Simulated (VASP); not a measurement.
## RPA total energies of Li2O

Wanted: where the RPA puts the energy minimum of Li2O. The scan starts from a database cell, scaled to the smallest volume of the series. The cell is of the fluorite type, one of the forms listed for this formula. The start is a cell from a database of measured crystal structures.

Method: PBE; plane waves and PAW (O_GW, Li_GW), in the first sound run; inputs show where later runs differ, in VASP 6.6.1.

Most raw output is cut from this account.

**1. Starting point**

It takes space group Fm-3m (No. 225, cubic). The conventional cell has a = 4.516 Å, b = 4.516 Å, c = 4.516 Å, α = 90.00°, β = 90.00°, γ = 90.00°. Nearest to O lie 8 Li at 1.96 Å. Nearest to Li lie 4 O at 1.96 Å. Farther neighbours and most contacts between anions are not listed.

Coordinates:

```xyz
3
Lattice="0.0000 2.2579 2.2579 2.2579 0.0000 2.2579 2.2579 2.2579 0.0000" Properties=species:S:1:pos:R:3 pbc="T T T"
O     0.0000    0.0000    0.0000
Li    3.3869    3.3869    3.3869
Li    1.1290    1.1290    1.1290
```

**2. Orbitals, volume ratio 0.94**

RPA gives no stress here, so the energy is scanned over volumes, at one cutoff and mesh. Volumes are given as ratios to a reference cell, and this first cell is that cell scaled to 0.94. Each point starts from PBE orbitals, tightly converged.

INCAR reads:

```
SYSTEM = Li2O
PREC = Accurate
ENCUT = 560
EDIFF = 1E-08
NELM = 100
ISMEAR = 0
SIGMA = 0.05
LREAL = .FALSE.
ALGO = Normal
GGA = PE
NBANDS = 10
LORBIT = 11
LWAVE = .TRUE.
LCHARG = .FALSE.
KPAR = 8
```

POSCAR reads:

```
Li2O
1.0
    0.0000000000      2.2579459806      2.2579459806
    2.2579459806      0.0000000000      2.2579459806
    2.2579459806      2.2579459806      0.0000000000
O Li
1 2
Direct
    0.0000000000      0.0000000000      0.0000000000
    0.7500000000      0.7500000000      0.7500000000
    0.2500000000      0.2500000000      0.2500000000
```

KPOINTS reads:

```
Automatic mesh
0
Gamma
4 4 4
0 0 0
```

Potentials, in the order of the species: O_GW and Li_GW (PBE family, release 64).

Started as:

```
$ mpirun -np 8 vasp_std
```

Elapsed: 3 s, on 8 MPI ranks of Intel Xeon 6975P-C (Granite Rapids), shared host; peak memory 1.2 GiB.

The gap is read on the k-mesh alone, so it is an upper bound where the band edges lie off the mesh.

A gap read on the k-mesh alone can miss the band edges.

This step gave:

- free energy (TOTEN): -14.27 eV
- Fermi energy: -1.81 eV
- pressure: 7.927 GPa
- gap on the k-mesh: 5.115 eV
- least direct gap on the k-mesh: 5.800 eV

**3. Exact exchange, volume ratio 0.94**

This step: Hartree-Fock energy on PBE orbitals; plane waves and PAW (O_GW, Li_GW) (VASP 6.6.1).

The Hartree-Fock energy is evaluated once on these orbitals (ALGO = Eigenval, NELM = 1), without letting them relax. It uses the mesh of the correlation step, and the total energy is their sum.

INCAR reads:

```
SYSTEM = Li2O
PREC = Accurate
ENCUT = 560
ISMEAR = 0
SIGMA = 0.05
LREAL = .FALSE.
GGA = PE
NBANDS = 10
ALGO = Eigenval
NELM = 1
LHFCALC = .TRUE.
AEXX = 1
ALDAC = 0
AGGAC = 0
PRECFOCK = Normal
LWAVE = .FALSE.
LCHARG = .FALSE.
```

POSCAR is that of step 2.

KPOINTS is that of step 2.

The WAVECAR or CHGCAR of an earlier step is read.

Started as:

```
$ mpirun -np 8 vasp_std
```

Wall time 5 s (8 MPI ranks); peak memory 0.88 GiB.

The k-mesh is coarse for unscreened exact exchange, which converges slowly with it.

This step gave:

* free energy (TOTEN): -25.27 eV

The Hartree-Fock energy on these orbitals is -8.4220 eV an atom.

**4. Empty bands, volume ratio 0.94**

This step: PBE; plane waves and PAW (O_GW, Li_GW) (VASP 6.6.1).

ALGO = Exact makes the empty bands from the converged ground state in one step. LOPTICS writes the k-derivatives of the orbitals (WAVEDER), which give the long-wavelength limit of the screening.

INCAR reads:

```
SYSTEM = Li2O
PREC = Accurate
ENCUT = 560
ISMEAR = 0
SIGMA = 0.05
LREAL = .FALSE.
GGA = PE
NBANDS = 696
ALGO = Exact
NELM = 1
LWAVE = .TRUE.
LCHARG = .FALSE.
LOPTICS = .TRUE.
NEDOS = 1000
CSHIFT = 0.1
```

POSCAR is that of step 3.

KPOINTS is that of step 3.

Started as:

```
$ mpirun -np 8 vasp_std
```

The job ended after 3.8 s (8 MPI ranks; peak memory 1 GiB).

WAVECAR now holds 696 bands for 8 electrons. Its independent-particle dielectric tensor has xx, yy, zz = 3.0, 3.0, 3.0 on this mesh, which isn't tested for convergence in mesh or bands and lacks local fields.

**5. RPA correlation, volume ratio 0.94**

This step: RPA correlation on PBE orbitals; plane waves and PAW (O_GW, Li_GW) (VASP 6.6.1).

The RPA correlation energy follows from the response function on imaginary frequencies; VASP computes it for a row of response cutoffs and extrapolates.

INCAR reads:

```
SYSTEM = Li2O
PREC = Accurate
ENCUT = 560
ISMEAR = 0
SIGMA = 0.05
LREAL = .FALSE.
GGA = PE
NBANDS = 696
ALGO = ACFDT
ENCUTGW = 200
NOMEGA = 12
PRECFOCK = Fast
LWAVE = .FALSE.
LCHARG = .FALSE.
```

POSCAR is that of step 4.

KPOINTS is that of step 4.

Started as:

```
$ mpirun -np 8 vasp_std
```

It took 28 s on 8 MPI ranks; peak memory 1.6 GiB.

Numbers from this step:

| Quantity | Value |
| --- | --- |
| RPA correlation energy | -11.91 eV |

Extrapolated by the program to an infinite response cutoff, the correlation energy is -3.9710 eV an atom. With exact exchange the total is -12.3929 eV an atom.

**6. Comparison: r2SCAN, volume ratio 0.94**

This step: r2SCAN; plane waves and PAW (O_GW, Li_GW) (VASP 6.6.1).

For comparison the same cell is computed with r2SCAN.

INCAR reads:

```
SYSTEM = Li2O
PREC = Accurate
ENCUT = 560
EDIFF = 1E-06
NELM = 100
ISMEAR = 0
SIGMA = 0.05
LREAL = .FALSE.
ALGO = Normal
METAGGA = R2SCAN
LASPH = .TRUE.
NBANDS = 10
LWAVE = .FALSE.
LCHARG = .FALSE.
KPAR = 8
```

POSCAR is that of step 5.

KPOINTS is that of step 5.

Started as:

```
$ mpirun -np 8 vasp_std
```

Elapsed: 8.8 s, on 8 MPI ranks; peak memory 1.2 GiB; 62 s of CPU time.

The PAW data sets were made with PBE, which is usual practice but a small mismatch for other functionals.

Numbers from this step:

```
free energy (TOTEN)            : -16.61 eV
Fermi energy                   : -2.292 eV
pressure                       : 5.102 GPa
gap on the k-mesh              : 5.828 eV
least direct gap on the k-mesh : 6.503 eV
```

Its energy is -5.5367 eV an atom, on a zero of its own.

**7. Orbitals for comparison: HSE06, volume ratio 0.94**

This step: PBE; plane waves and PAW (O_GW, Li_GW) (VASP 6.6.1).

A hybrid converges faster from good orbitals, so a cheap PBE run writes WAVECAR first.

INCAR reads:

```
SYSTEM = Li2O
PREC = Accurate
ENCUT = 560
EDIFF = 1E-05
NELM = 100
ISMEAR = 0
SIGMA = 0.05
LREAL = .FALSE.
ALGO = Normal
GGA = PE
NBANDS = 10
LORBIT = 11
LWAVE = .TRUE.
LCHARG = .FALSE.
KPAR = 8
```

POSCAR is that of step 6.

KPOINTS is that of step 6.

Started as:

```
$ mpirun -np 8 vasp_std
```

Elapsed: 2.6 s, on 8 MPI ranks; peak memory 1.2 GiB.

Numbers from this step:

* free energy (TOTEN): -14.27 eV
* Fermi energy: -1.809 eV
* pressure: 7.795 GPa
* gap on the k-mesh: 5.113 eV
* least direct gap on the k-mesh: 5.798 eV

The run ends at a pressure of 7.80 GPa.

**8. Comparison: HSE06, volume ratio 0.94**

This step: HSE06; plane waves and PAW (O_GW, Li_GW) (VASP 6.6.1).

For comparison the same cell is computed with HSE06.

INCAR reads:

```
SYSTEM = Li2O
PREC = Accurate
ENCUT = 560
EDIFF = 1E-06
NELM = 100
ISMEAR = 0
SIGMA = 0.05
LREAL = .FALSE.
ALGO = Normal
LHFCALC = .TRUE.
AEXX = 0.25
GGA = PE
HFSCREEN = 0.2
LASPH = .TRUE.
NBANDS = 10
PRECFOCK = Fast
LWAVE = .FALSE.
LCHARG = .FALSE.
KPAR = 8
```

POSCAR is that of step 7.

KPOINTS is that of step 7.

The WAVECAR or CHGCAR of an earlier step is read.

Started as:

```
$ mpirun -np 8 vasp_std
```

It took 11 s on 8 MPI ranks; peak memory 1.8 GiB; 78 s of CPU time.

The k-mesh is coarse for exact exchange; levels may shift by about 0.1 eV on a finer one.

This step gave:

* free energy (TOTEN): -16.68 eV
* Fermi energy: -3.147 eV
* gap on the k-mesh: 6.760 eV
* least direct gap on the k-mesh: 7.514 eV

Its energy is -5.5590 eV an atom, on a zero of its own.

**9. Orbitals, volume ratio 0.97**

This step: PBE; plane waves and PAW (O_GW, Li_GW) (VASP 6.6.1).

The same chain follows at a volume ratio of 0.97.

INCAR reads:

```
SYSTEM = Li2O
PREC = Accurate
ENCUT = 560
EDIFF = 1E-08
NELM = 100
ISMEAR = 0
SIGMA = 0.05
LREAL = .FALSE.
ALGO = Normal
GGA = PE
NBANDS = 10
LORBIT = 11
LWAVE = .TRUE.
LCHARG = .FALSE.
KPAR = 8
```

POSCAR reads:

```
Li2O
1.0
    0.0000000000      2.2817155798      2.2817155798
    2.2817155798      0.0000000000      2.2817155798
    2.2817155798      2.2817155798      0.0000000000
O Li
1 2
Direct
    0.0000000000      0.0000000000      0.0000000000
    0.7500000000      0.7500000000      0.7500000000
    0.2500000000      0.2500000000      0.2500000000
```

KPOINTS is that of step 8.

Started as:

```
$ mpirun -np 8 vasp_std
```

It took 3.2 s on 8 MPI ranks; peak memory 1.2 GiB; 18 s of CPU time.

The run ends at a pressure of 4.61 GPa.

**10. Exact exchange, volume ratio 0.97**

This step: Hartree-Fock energy on PBE orbitals; plane waves and PAW (O_GW, Li_GW) (VASP 6.6.1).

Exact exchange at this point.

INCAR reads:

```
SYSTEM = Li2O
PREC = Accurate
ENCUT = 560
ISMEAR = 0
SIGMA = 0.05
LREAL = .FALSE.
GGA = PE
NBANDS = 10
ALGO = Eigenval
NELM = 1
LHFCALC = .TRUE.
AEXX = 1
ALDAC = 0
AGGAC = 0
PRECFOCK = Normal
LWAVE = .FALSE.
LCHARG = .FALSE.
```

POSCAR is that of step 9.

KPOINTS is that of step 9.

The WAVECAR or CHGCAR of an earlier step is read.

Started as:

```
$ mpirun -np 8 vasp_std
```

Run time: 5.8 s. Hardware: 8 MPI ranks; peak memory 0.86 GiB.

The Hartree-Fock energy on these orbitals is -8.4249 eV an atom.

**11. Empty bands, volume ratio 0.97**

This step: PBE; plane waves and PAW (O_GW, Li_GW) (VASP 6.6.1).

The empty bands are made again, for the run that follows.

INCAR reads:

```
SYSTEM = Li2O
PREC = Accurate
ENCUT = 560
ISMEAR = 0
SIGMA = 0.05
LREAL = .FALSE.
GGA = PE
NBANDS = 720
ALGO = Exact
NELM = 1
LWAVE = .TRUE.
LCHARG = .FALSE.
LOPTICS = .TRUE.
NEDOS = 1000
CSHIFT = 0.1
```

POSCAR is that of step 10.

KPOINTS is that of step 10.

Started as:

```
$ mpirun -np 8 vasp_std
```

Elapsed: 4.2 s, on 8 MPI ranks; peak memory 1 GiB; 27 s of CPU time.

WAVECAR now holds 720 bands for 8 electrons.

**12. RPA correlation, volume ratio 0.97**

This step: RPA correlation on PBE orbitals; plane waves and PAW (O_GW, Li_GW) (VASP 6.6.1).

RPA correlation at this point.

INCAR reads:

```
SYSTEM = Li2O
PREC = Accurate
ENCUT = 560
ISMEAR = 0
SIGMA = 0.05
LREAL = .FALSE.
GGA = PE
NBANDS = 720
ALGO = ACFDT
ENCUTGW = 200
NOMEGA = 12
PRECFOCK = Fast
LWAVE = .FALSE.
LCHARG = .FALSE.
```

POSCAR is that of step 11.

KPOINTS is that of step 11.

Started as:

```
$ mpirun -np 8 vasp_std
```

Elapsed: 29 s, on 8 MPI ranks; peak memory 1.6 GiB.

Extrapolated by the program to an infinite response cutoff, the correlation energy is -3.9805 eV an atom, -10 meV against the point before. With exact exchange the total is -12.4054 eV an atom.

**13. Comparison: r2SCAN, volume ratio 0.97**

This step: r2SCAN; plane waves and PAW (O_GW, Li_GW) (VASP 6.6.1).

The comparison at this point.

INCAR reads:

```
SYSTEM = Li2O
PREC = Accurate
ENCUT = 560
EDIFF = 1E-06
NELM = 100
ISMEAR = 0
SIGMA = 0.05
LREAL = .FALSE.
ALGO = Normal
METAGGA = R2SCAN
LASPH = .TRUE.
NBANDS = 10
LWAVE = .FALSE.
LCHARG = .FALSE.
KPAR = 8
```

POSCAR is that of step 12.

KPOINTS is that of step 12.

Started as:

```
$ mpirun -np 8 vasp_std
```

Run time: 7.8 s. Hardware: 8 MPI ranks; peak memory 1.2 GiB.

Its energy is -5.5421 eV an atom, on a zero of its own.

**14. Orbitals for comparison: HSE06, volume ratio 0.97**

This step: PBE; plane waves and PAW (O_GW, Li_GW) (VASP 6.6.1).

Starting orbitals, as before.

INCAR reads:

```
SYSTEM = Li2O
PREC = Accurate
ENCUT = 560
EDIFF = 1E-05
NELM = 100
ISMEAR = 0
SIGMA = 0.05
LREAL = .FALSE.
ALGO = Normal
GGA = PE
NBANDS = 10
LORBIT = 11
LWAVE = .TRUE.
LCHARG = .FALSE.
KPAR = 8
```

POSCAR is that of step 13.

KPOINTS is that of step 13.

Started as:

```
$ mpirun -np 8 vasp_std
```

Run time: 2.6 s. Hardware: 8 MPI ranks; peak memory 1.2 GiB.

The run ends at a pressure of 4.46 GPa.

**15. Comparison: HSE06, volume ratio 0.97**

This step: HSE06; plane waves and PAW (O_GW, Li_GW) (VASP 6.6.1).

INCAR reads:

```
SYSTEM = Li2O
PREC = Accurate
ENCUT = 560
EDIFF = 1E-06
NELM = 100
ISMEAR = 0
SIGMA = 0.05
LREAL = .FALSE.
ALGO = Normal
LHFCALC = .TRUE.
AEXX = 0.25
GGA = PE
HFSCREEN = 0.2
LASPH = .TRUE.
NBANDS = 10
PRECFOCK = Fast
LWAVE = .FALSE.
LCHARG = .FALSE.
KPAR = 8
```

POSCAR is that of step 14.

KPOINTS is that of step 14.

The run starts from files that an earlier step left in the folder.

Started as:

```
$ mpirun -np 8 vasp_std
```

Elapsed: 11 s, on 8 MPI ranks; peak memory 1.9 GiB; 74 s of CPU time.

Its energy is -5.5637 eV an atom, on a zero of its own.

**16. Orbitals, volume ratio 1**

This step: PBE; plane waves and PAW (O_GW, Li_GW) (VASP 6.6.1).

The same chain follows at a volume ratio of 1.

INCAR reads:

```
SYSTEM = Li2O
PREC = Accurate
ENCUT = 560
EDIFF = 1E-08
NELM = 100
ISMEAR = 0
SIGMA = 0.05
LREAL = .FALSE.
ALGO = Normal
GGA = PE
NBANDS = 10
LORBIT = 11
LWAVE = .TRUE.
LCHARG = .FALSE.
KPAR = 8
```

POSCAR reads:

```
Li2O
1.0
    0.0000000000      2.3050000000      2.3050000000
    2.3050000000      0.0000000000      2.3050000000
    2.3050000000      2.3050000000      0.0000000000
O Li
1 2
Direct
    0.0000000000      0.0000000000      0.0000000000
    0.7500000000      0.7500000000      0.7500000000
    0.2500000000      0.2500000000      0.2500000000
```

KPOINTS is that of step 15.

Started as:

```
$ mpirun -np 8 vasp_std
```

Wall time 3.6 s (8 MPI ranks); peak memory 1.2 GiB; 18 s of CPU time.

The run ends at a pressure of 1.76 GPa.

**17. Exact exchange, volume ratio 1**

This step: Hartree-Fock energy on PBE orbitals; plane waves and PAW (O_GW, Li_GW) (VASP 6.6.1).

INCAR reads:

```
SYSTEM = Li2O
PREC = Accurate
ENCUT = 560
ISMEAR = 0
SIGMA = 0.05
LREAL = .FALSE.
GGA = PE
NBANDS = 10
ALGO = Eigenval
NELM = 1
LHFCALC = .TRUE.
AEXX = 1
ALDAC = 0
AGGAC = 0
PRECFOCK = Normal
LWAVE = .FALSE.
LCHARG = .FALSE.
```

POSCAR is that of step 16.

KPOINTS is that of step 16.

The WAVECAR or CHGCAR of an earlier step is read.

Started as:

```
$ mpirun -np 8 vasp_std
```

Elapsed: 6 s, on 8 MPI ranks; peak memory 0.87 GiB; 36 s of CPU time.

The Hartree-Fock energy on these orbitals is -8.4231 eV an atom.

**18. Empty bands, volume ratio 1**

This step: PBE; plane waves and PAW (O_GW, Li_GW) (VASP 6.6.1).

INCAR reads:

```
SYSTEM = Li2O
PREC = Accurate
ENCUT = 560
ISMEAR = 0
SIGMA = 0.05
LREAL = .FALSE.
GGA = PE
NBANDS = 752
ALGO = Exact
NELM = 1
LWAVE = .TRUE.
LCHARG = .FALSE.
LOPTICS = .TRUE.
NEDOS = 1000
CSHIFT = 0.1
```

POSCAR is that of step 17.

KPOINTS is that of step 17.

Started as:

```
$ mpirun -np 8 vasp_std
```

Elapsed: 4.6 s, on 8 MPI ranks; peak memory 1.1 GiB; 27 s of CPU time.

WAVECAR now holds 752 bands for 8 electrons.

**19. RPA correlation, volume ratio 1**

This step: RPA correlation on PBE orbitals; plane waves and PAW (O_GW, Li_GW) (VASP 6.6.1).

INCAR reads:

```
SYSTEM = Li2O
PREC = Accurate
ENCUT = 560
ISMEAR = 0
SIGMA = 0.05
LREAL = .FALSE.
GGA = PE
NBANDS = 752
ALGO = ACFDT
ENCUTGW = 200
NOMEGA = 12
PRECFOCK = Fast
LWAVE = .FALSE.
LCHARG = .FALSE.
```

POSCAR is that of step 18.

KPOINTS is that of step 18.

Started as:

```
$ mpirun -np 8 vasp_std
```

Run time: 33 s. Hardware: 8 MPI ranks; peak memory 1.6 GiB; 3.7 min of CPU time.

Extrapolated by the program to an infinite response cutoff, the correlation energy is -3.9890 eV an atom, -9 meV against the point before. With exact exchange the total is -12.4121 eV an atom.

**20. Comparison: r2SCAN, volume ratio 1**

This step: r2SCAN; plane waves and PAW (O_GW, Li_GW) (VASP 6.6.1).

INCAR reads:

```
SYSTEM = Li2O
PREC = Accurate
ENCUT = 560
EDIFF = 1E-06
NELM = 100
ISMEAR = 0
SIGMA = 0.05
LREAL = .FALSE.
ALGO = Normal
METAGGA = R2SCAN
LASPH = .TRUE.
NBANDS = 10
LWAVE = .FALSE.
LCHARG = .FALSE.
KPAR = 8
```

POSCAR is that of step 19.

KPOINTS is that of step 19.

Started as:

```
$ mpirun -np 8 vasp_std
```

Wall time 8.8 s (8 MPI ranks); peak memory 1.1 GiB; 56 s of CPU time.

Its energy is -5.5430 eV an atom, on a zero of its own.

**21. Orbitals for comparison: HSE06, volume ratio 1**

This step: PBE; plane waves and PAW (O_GW, Li_GW) (VASP 6.6.1).

INCAR reads:

```
SYSTEM = Li2O
PREC = Accurate
ENCUT = 560
EDIFF = 1E-05
NELM = 100
ISMEAR = 0
SIGMA = 0.05
LREAL = .FALSE.
ALGO = Normal
GGA = PE
NBANDS = 10
LORBIT = 11
LWAVE = .TRUE.
LCHARG = .FALSE.
KPAR = 8
```

POSCAR is that of step 20.

KPOINTS is that of step 20.

Started as:

```
$ mpirun -np 8 vasp_std
```

It took 2.8 s on 8 MPI ranks; peak memory 1.2 GiB; 12 s of CPU time.

The run ends at a pressure of 1.60 GPa.

**22. Comparison: HSE06, volume ratio 1**

This step: HSE06; plane waves and PAW (O_GW, Li_GW) (VASP 6.6.1).

INCAR reads:

```
SYSTEM = Li2O
PREC = Accurate
ENCUT = 560
EDIFF = 1E-06
NELM = 100
ISMEAR = 0
SIGMA = 0.05
LREAL = .FALSE.
ALGO = Normal
LHFCALC = .TRUE.
AEXX = 0.25
GGA = PE
HFSCREEN = 0.2
LASPH = .TRUE.
NBANDS = 10
PRECFOCK = Fast
LWAVE = .FALSE.
LCHARG = .FALSE.
KPAR = 8
```

POSCAR is that of step 21.

KPOINTS is that of step 21.

The run starts from files that an earlier step left in the folder.

Started as:

```
$ mpirun -np 8 vasp_std
```

Wall time 12 s (8 MPI ranks); peak memory 1.9 GiB.

Its energy is -5.5638 eV an atom, on a zero of its own.

**23. Orbitals, volume ratio 1.03**

This step: PBE; plane waves and PAW (O_GW, Li_GW) (VASP 6.6.1).

The same chain follows at a volume ratio of 1.03.

INCAR reads:

```
SYSTEM = Li2O
PREC = Accurate
ENCUT = 560
EDIFF = 1E-08
NELM = 100
ISMEAR = 0
SIGMA = 0.05
LREAL = .FALSE.
ALGO = Normal
GGA = PE
NBANDS = 10
LORBIT = 11
LWAVE = .TRUE.
LCHARG = .FALSE.
KPAR = 8
```

POSCAR reads:

```
Li2O
1.0
    0.0000000000      2.3278232665      2.3278232665
    2.3278232665      0.0000000000      2.3278232665
    2.3278232665      2.3278232665      0.0000000000
O Li
1 2
Direct
    0.0000000000      0.0000000000      0.0000000000
    0.7500000000      0.7500000000      0.7500000000
    0.2500000000      0.2500000000      0.2500000000
```

KPOINTS is that of step 22.

Started as:

```
$ mpirun -np 8 vasp_std
```

It took 7 s on 8 MPI ranks; peak memory 1.2 GiB; 34 s of CPU time.

The run ends at a pressure of -0.70 GPa.

**24. Exact exchange, volume ratio 1.03**

This step: Hartree-Fock energy on PBE orbitals; plane waves and PAW (O_GW, Li_GW) (VASP 6.6.1).

INCAR reads:

```
SYSTEM = Li2O
PREC = Accurate
ENCUT = 560
ISMEAR = 0
SIGMA = 0.05
LREAL = .FALSE.
GGA = PE
NBANDS = 10
ALGO = Eigenval
NELM = 1
LHFCALC = .TRUE.
AEXX = 1
ALDAC = 0
AGGAC = 0
PRECFOCK = Normal
LWAVE = .FALSE.
LCHARG = .FALSE.
```

POSCAR is that of step 23.

KPOINTS is that of step 23.

The run starts from files that an earlier step left in the folder.

Started as:

```
$ mpirun -np 8 vasp_std
```

The job ended after 15 s (8 MPI ranks; peak memory 0.83 GiB; 78 s of CPU time).

The Hartree-Fock energy on these orbitals is -8.4170 eV an atom.

**25. Empty bands, volume ratio 1.03**

This step: PBE; plane waves and PAW (O_GW, Li_GW) (VASP 6.6.1).

INCAR reads:

```
SYSTEM = Li2O
PREC = Accurate
ENCUT = 560
ISMEAR = 0
SIGMA = 0.05
LREAL = .FALSE.
GGA = PE
NBANDS = 768
ALGO = Exact
NELM = 1
LWAVE = .TRUE.
LCHARG = .FALSE.
LOPTICS = .TRUE.
NEDOS = 1000
CSHIFT = 0.1
```

POSCAR is that of step 24.

KPOINTS is that of step 24.

Started as:

```
$ mpirun -np 8 vasp_std
```

Run time: 18 s. Hardware: 8 MPI ranks; peak memory 1 GiB; 98 s of CPU time.

WAVECAR now holds 768 bands for 8 electrons.

**26. RPA correlation, volume ratio 1.03**

This step: RPA correlation on PBE orbitals; plane waves and PAW (O_GW, Li_GW) (VASP 6.6.1).

INCAR reads:

```
SYSTEM = Li2O
PREC = Accurate
ENCUT = 560
ISMEAR = 0
SIGMA = 0.05
LREAL = .FALSE.
GGA = PE
NBANDS = 768
ALGO = ACFDT
ENCUTGW = 200
NOMEGA = 12
PRECFOCK = Fast
LWAVE = .FALSE.
LCHARG = .FALSE.
```

POSCAR is that of step 25.

KPOINTS is that of step 25.

Started as:

```
$ mpirun -np 8 vasp_std
```

It took 58 s on 8 MPI ranks; peak memory 1.6 GiB.

Extrapolated by the program to an infinite response cutoff, the correlation energy is -3.9978 eV an atom, -9 meV against the point before. With exact exchange the total is -12.4148 eV an atom.

**27. Comparison: r2SCAN, volume ratio 1.03**

This step: r2SCAN; plane waves and PAW (O_GW, Li_GW) (VASP 6.6.1).

INCAR reads:

```
SYSTEM = Li2O
PREC = Accurate
ENCUT = 560
EDIFF = 1E-06
NELM = 100
ISMEAR = 0
SIGMA = 0.05
LREAL = .FALSE.
ALGO = Normal
METAGGA = R2SCAN
LASPH = .TRUE.
NBANDS = 10
LWAVE = .FALSE.
LCHARG = .FALSE.
KPAR = 8
```

POSCAR is that of step 26.

KPOINTS is that of step 26.

Started as:

```
$ mpirun -np 8 vasp_std
```

Run time: 9.2 s. Hardware: 8 MPI ranks; peak memory 1.1 GiB; 54 s of CPU time.

Its energy is -5.5399 eV an atom, on a zero of its own.

[end of part 1 of 2]

[Lines on the potential files, build, host, timing and source positions are cut from VASP's logs without a mark.]

[Logs are printed without paths, hosts, clocks, repeated set-up lines and the standing remarks that a program may print on its own settings, such as how far it seeks lower states.]

[Hosts, paths, dates, database ids (printed as entryN), source tags and the programs' standing remarks are cut or masked in the printed files.]

[Pressures printed for these runs are not shown converged in the cutoff: they can be off by several GPa and have the wrong sign.]
